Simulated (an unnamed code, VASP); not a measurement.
**Cross-check of TiO2 between VASP and the unnamed code**

Wanted: the spread between two codes on one cell, functional and k mesh. The cell is taken from a series of runs on this material, whose earlier steps may have relaxed, scaled, displaced or heated it; both programs get it as it stands.

Method: plane waves, with VASP 6.6.1 beside it; PBE0, in the unnamed code.

## (1) Set-up

It takes space group P2_1/c (No. 14, monoclinic). The conventional cell has a = 4.813 Å, b = 4.872 Å, c = 5.041 Å, α = 90.00°, β = 99.86°, γ = 90.00°. Ti has 7 O at 1.88 to 2.20 Å nearest. O has 4 Ti at 2.00 to 2.20 Å nearest. O has 3 Ti at 1.88 to 2.03 Å nearest. Farther neighbours and most contacts between anions are not listed.

## (2) the unnamed code: G0W0 gap, PBE0

The unnamed code runs on its PAW soft_1 files.

Quasiparticle shifts depend on high empty states and on the cores, so they are the hardest test of two PAW sets.

Contents of input.yaml:

```yaml
crystal:
  lattice:
    - [4.8126997814, 0.0, 0.0]
    - [0.0, 4.87188446, 0.0]
    - [-0.8628854487, 0.0, 4.9665942755]
  atoms:
    - { symbol: Ti, position: [0.27743526, 0.44719164, 0.71314827] }
    - { symbol: Ti, position: [0.72256474, 0.94719164, 0.78685173] }
    - { symbol: Ti, position: [0.72256474, 0.55280836, 0.28685173] }
    - { symbol: Ti, position: [0.27743526, 0.05280836, 0.21314827] }
    - { symbol: O, position: [0.44536099, 0.74236826, 0.96677186] }
    - { symbol: O, position: [0.55463901, 0.24236826, 0.53322814] }
    - { symbol: O, position: [0.55463901, 0.25763174, 0.03322814] }
    - { symbol: O, position: [0.44536099, 0.75763174, 0.46677186] }
    - { symbol: O, position: [0.06383822, 0.32303448, 0.35155674] }
    - { symbol: O, position: [0.93616178, 0.82303448, 0.14844326] }
    - { symbol: O, position: [0.93616178, 0.67696552, 0.64844326] }
    - { symbol: O, position: [0.06383822, 0.17696552, 0.85155674] }
kpoints:
  mp_grid: { grid: [2, 2, 2] }
hamiltonian:
  xc: pbe0
  pseudopotentials: { kind: paw, paw: { folder: soft_1 } }
scf:
  occupations: { method: fixed }
gw:
  n_empty_bands: 264
  ecut_chi: 100
  qp_bands: [v4, c4]
  qp_kpoints: band_edges
  screening: { model: contour_deformation }
```

Started as:

```
$ dft run input.yaml --threads 2 --pin off --max-ram 92160MiB --backend cuda --events-out ev --progress --plain --runs-dir out --devices 1 --max-vram 13GiB
```

Numbers of over 12 decimals in the logs are rounded to 6 here.

What it wrote:

```text
GPUs: using 1 of 1 available (devices: 1).
Engine: dft, x86_64-unknown-linux-gnu
Pseudopotentials: kind: paw
Pseudopotential: Ti, paw, valence charge 12, recommended cutoff 420 eV (normal), soft_1/Ti.paw
Pseudopotential: O, paw, valence charge 6, recommended cutoff 420 eV (normal), soft_1/O.paw
Functional definition: PBE0
  parameter a = 0.25
  parameter kappa = 0.804
  parameter beta = 0.066725
  exchange = (1 - a)*pbe_x(kappa = kappa, mu = beta*pi^2/3) + a*exact_x
  correlation = pbe_c(beta = beta)
davidson cushion auto → on  (no smearing: the cushion is to keep the highest requested band from converging to the state above it; pin scf.eigensolver.cushion to override)
device memory: the entry about to start is reckoned to put 1.7 GiB on a device that reports 49.7 GiB free (of which the cap on the GPU budget leaves the run 13.0 GiB)
GPU FFT provider: cuFFT
GPU libraries: cuBLAS 13.8.2, cuFFT 12.4.0, cuSOLVER 12.3.4
Crystal: 12 atoms, lattice volume = 116.451 Å³
Basis set: ecut = 420 eV, 2283 PW (Γ)
Bands: 60, of which v1, the nominal top of the filled ones, is band 48 counted from 1 (47 counted from 0)
Symmetry: 4 space group operations
Space group: P21/c (ITA 14), of the structure as read, at distance tolerance 4.9e-5 Å
k-points: 8
Non-local potential: Ti, projectors of the file, l = 0: 3, l = 1: 2, l = 2: 3, l = 3: 1
Non-local potential: O, projectors of the file, l = 0: 2, l = 1: 2, l = 2: 1
PAW form: soft (Blöchl's): semilocal exchange-correlation on the pseudo side does not see the compensation charge
PAW frozen core: Ti, regenerated for the run's functional, and the local potential with it (the file was generated under x = pbe(κ = 0.804, μ = 0.219515), c = pbe(β = 0.066725))
PAW frozen core: O, regenerated for the run's functional, and the local potential with it (the file was generated under x = pbe(κ = 0.804, μ = 0.219515), c = pbe(β = 0.066725))
PAW one-centre angular grid: Ti, 590 points (default); XC on 64 Gauss nodes
PAW one-centre angular grid: O, 110 points (default); XC on 64 Gauss nodes
Initial density: superposition of atomic densities (chi_scale 0.1, normalization cell, long waves kept (reshape's long-wave potential 0.02 eV rms))
Initial wavefunctions: pseudopotential atomic-orbital guess
GPU buffer pool allocated for 46656 grid points (all kernels)
GPU transforms: local potential and band sums: pruned to the plane-wave sphere, on 36×36×36
Functional: x = pbe(κ = 0.804, μ = 0.219515), c = pbe(β = 0.066725), warm-up for x = 0.75 pbe(κ = 0.804, μ = 0.219515) + 0.25 exact, c = pbe(β = 0.066725)
SCF iter   1: F=—  HF=-14554.276970 eV  |F-HF|=—  |Δ(HF+E_count)|=         —  Δρ=6.19e-2  dr2=4.32e0  ethr=1.00e-1  ⟨swp⟩=3.0  Hψ=1394  notcnv=0
preconditioner: auto → none  [insulator: Δε(μ)=2.406 eV  Ē_g=10.036 eV  n_scr=30 (ndim 8)  ℏωp=27.5 eV  f_vac=0.000]
SCF iter   2: F=—  HF=-14554.622782 eV  |F-HF|=—  |Δ(HF+E_count)|=   3.46e-1  Δρ=6.53e-2  dr2=4.11e0  ethr=4.50e-3  ⟨swp⟩=4.0  Hψ=1417  notcnv=0
SCF iter   3: F=—  HF=-14554.330635 eV  |F-HF|=—  |Δ(HF+E_count)|=   2.92e-1  Δρ=3.71e-2  dr2=1.73e0  ethr=4.28e-3  ⟨swp⟩=3.0  Hψ=1158  notcnv=0
SCF iter   4: F=—  HF=-14554.226256 eV  |F-HF|=—  |Δ(HF+E_count)|=   1.04e-1  Δρ=1.99e-2  dr2=4.94e-1  ethr=1.80e-3  ⟨swp⟩=2.0  Hψ=1056  notcnv=0
SCF iter   5: F=—  HF=-14554.209271 eV  |F-HF|=—  |Δ(HF+E_count)|=   1.70e-2  Δρ=9.38e-3  dr2=1.16e-1  ethr=5.14e-4  ⟨swp⟩=3.0  Hψ=1133  notcnv=0
iter 6 solved again at ethr=7.67e-7 eV; its pass at ethr=1.21e-4 eV (dr2=7.36e-4 eV) is discarded
SCF iter   6: F=—  HF=-14554.195738 eV  |F-HF|=—  |Δ(HF+E_count)|=   1.35e-2  Δρ=1.19e-3  dr2=7.05e-4  ethr=7.67e-7  ⟨swp⟩=4.0  Hψ=2766  notcnv=0
SCF iter   7: F=-14554.195684 eV  HF=-14554.195780 eV  |F-HF|=9.57e-5  |Δ(HF+E_count)|=   4.16e-5  Δρ=4.94e-4  dr2=2.39e-4  ethr=7.35e-7  ⟨swp⟩=3.0  Hψ=1153  notcnv=0
SCF 1 stopped early in 7 iterations: F = -14554.195684 eV  dr2 = 2.39e-4
  greatest PAW one-centre occupation: 0.999 electrons in one spin orbital (limit 2), on the Ti atom at site 2 (counted from 0), in its partial waves of l = 0
device memory: the entry about to start is reckoned to put 2.4 GiB on a device that reports 49.2 GiB free (of which the cap on the GPU budget leaves the run 13.0 GiB)
GPU FFT provider: cuFFT
GPU libraries: cuBLAS 13.8.2, cuFFT 12.4.0, cuSOLVER 12.3.4
Initial density: handed on by an earlier stage of this run
Initial wavefunctions: those handed on with the density
GPU buffer pool allocated for 46656 grid points (all kernels)
GPU transforms: local potential and band sums: pruned to the plane-wave sphere, on 36×36×36
Functional: x = 0.75 pbe(κ = 0.804, μ = 0.219515) + 0.25 exact, c = pbe(β = 0.066725)
[...]
E sigma→0 (E₀):  -14552.776458 eV
Fermi energy:    8.848917 eV
--- Per-component energies (eV) ---
  E_band       = -939.375249
  E_kinetic    = 2473.577712
  E_local      = -5877.085713  (includes V_loc(G=0)·N_el)
  E_nonlocal   = 625.649527
  E_hartree    = 2211.943769
  E_xc         = -807.088498
  E_vxc        = -1021.367648  (∫ρ·V_xc dr)
  E_exx        = -354.173908  (= α·E_x^exact, valence–valence)
  E_paw        = -5338.207298  (= ΣΔE_a)
  E_vpaw       = -855.694214  (= ΣTr[D̂ρ^β])
  E_aug_tail   = 0.005875  (compensation charges beyond the density's cutoff)
  E_ewald      = -7486.525333
  E_core_change = -0.872590  (= ΣΔE_core)
  E_smearing   = -0.000000  (= −TS)
  E_closure    = -0.000000  (closes the sum)
  Σ components = -14552.776458   (vs F -14552.776458, Δ=0.00e0)
--- Band table (eV; the first three rows and the last of 8) ---
  k-point 0: bands = [... 44 lower, 8.1574, 8.2954, 8.8453, 8.8489, 13.6372, 13.6680, 14.1814, 14.2451, ... 2 higher]
  k-point 1: bands = [... 44 lower, 7.6806, 7.6806, 8.4067, 8.4067, 13.8658, 13.8658, 13.9934, 13.9934, ... 2 higher]
  k-point 2: bands = [... 44 lower, 7.8448, 7.8448, 8.4288, 8.4288, 14.0576, 14.0576, 14.3862, 14.3862, ... 2 higher]
  k-point 7: bands = [... 44 lower, 7.5568, 7.5568, 7.8693, 7.8693, 13.7067, 13.7067, 14.0941, 14.0941, ... 2 higher]
  guard bands above this table: 6 of the run's 60 bands. The solve was not asked for them (output.publish_guard_bands: true or output.eigenvalues: true publishes all)
--- G₀W₀: contour deformation, 6 samples at zero and on the imaginary axis and 1 off it, 8 q-points, 264 empty bands' worth ---
  eigenvalues of the whole cell's RPA ε∞ on this k-mesh (on a slab, of 1 + 4πα/V) = 4.7282, 5.0835, 5.0858; static W/v taken at q = 0 is 0.201381
  gw.qp_kpoints: band_edges: 8 of 8 stored k-points solved, in 1 pass; an edge of the gap read off the rows below is read off those points alone
    ik  band        ε_KS         Σx   Σc(E_QP)       V_xc       Z   E_QP_lin       E_QP  E_QP is
     0    45      8.1574   -25.9256     4.1497   -22.5860  0.7782     8.9614     8.9675  root
     0    46      8.2954   -26.0433     4.0458   -22.8317  0.7794     9.1234     9.1296  root
     0    47      8.8453   -26.6796     4.3219   -23.2265  0.7814     9.7075     9.7141  root
     0    48      8.8489   -26.1846     4.4274   -22.5989  0.7730     9.6837     9.6906  root
     0    49     13.6372   -12.5407    -6.3588   -19.4061  0.7764    14.1467    14.1437  root
     0    50     13.6680   -12.7750    -6.3122   -19.6101  0.7747    14.1940    14.1909  root
     0    51     14.1814   -12.7841    -6.8046   -20.0980  0.7638    14.6941    14.6907  root
     0    52     14.2451   -13.3113    -6.3888   -20.2364  0.7667    14.7849    14.7813  root
     1    45      7.6806   -25.4224     4.3051   -21.9049  0.7707     8.4617     8.4682  root
     1    46      7.6806   -25.4224     4.3051   -21.9049  0.7707     8.4617     8.4682  root
     1    47      8.4067   -26.1696     4.3301   -22.6618  0.7775     9.2226     9.2290  root
     1    48      8.4067   -26.1696     4.3301   -22.6618  0.7775     9.2226     9.2290  root
     1    49     13.8658   -12.8512    -6.5978   -19.9691  0.7687    14.3892    14.3859  root
     1    50     13.8658   -12.8512    -6.5978   -19.9691  0.7687    14.3892    14.3859  root
     1    51     13.9934   -13.4523    -6.0310   -20.0295  0.7725    14.5432    14.5397  root
     1    52     13.9934   -13.4523    -6.0310   -20.0295  0.7725    14.5432    14.5397  root
     2    45      7.8448   -25.6788     4.1426   -22.3528  0.7728     8.6548     8.6614  root
     2    46      7.8448   -25.6788     4.1426   -22.3528  0.7728     8.6548     8.6614  root
     2    47      8.4288   -26.4624     4.3344   -22.9757  0.7782     9.2699     9.2765  root
     2    48      8.4288   -26.4624     4.3344   -22.9757  0.7782     9.2699     9.2765  root
     2    49     14.0576   -12.8899    -6.4460   -19.8396  0.7690    14.5644    14.5613  root
     2    50     14.0576   -12.8899    -6.4460   -19.8396  0.7690    14.5644    14.5613  root
     2    51     14.3862   -13.4409    -6.5107   -20.5017  0.7652    14.9401    14.9363  root
     2    52     14.3862   -13.4409    -6.5107   -20.5017  0.7652    14.9401    14.9363  root
[...]
7    45      7.5568   -25.9011     4.3187   -22.3589  0.7769     8.3274     8.3333  root
     7    46      7.5568   -25.9011     4.3187   -22.3589  0.7769     8.3274     8.3333  root
     7    47      7.8693   -25.8370     4.2612   -22.3691  0.7757     8.6565     8.6627  root
     7    48      7.8693   -25.8370     4.2612   -22.3691  0.7757     8.6565     8.6627  root
     7    49     13.7067   -12.7590    -6.1036   -19.3582  0.7764    14.2051    14.2023  root
     7    50     13.7067   -12.7590    -6.1036   -19.3582  0.7764    14.2051    14.2023  root
     7    51     14.0941   -13.0854    -6.4100   -20.0344  0.7700    14.6365    14.6330  root
     7    52     14.0941   -13.0854    -6.4100   -20.0344  0.7700    14.6365    14.6330  root
```

Wall time 32 s (1 × NVIDIA H100 80GB HBM3 (shared by up to 6 runs) with 2 threads of AMD EPYC 7R13 (Zen 3), shared host); peak memory 1.5 GiB.

The column dr2 measures how far the density is from self-consistency, as an energy; F and HF (Harris–Foulkes) agree once it is small.

[end of part 1 of 2]

[Lines on the potential files, build, host, timing and source positions are cut from VASP's logs without a mark.]

[Logs are printed without paths, hosts, clocks, repeated set-up lines and the standing remarks that a program may print on its own settings, such as how far it seeks lower states.]

[Hosts, paths, dates, database ids (printed as entryN), source tags and the programs' standing remarks are cut or masked in the printed files.]

[VASP runs that did not converge can be left out without a line of their own.]
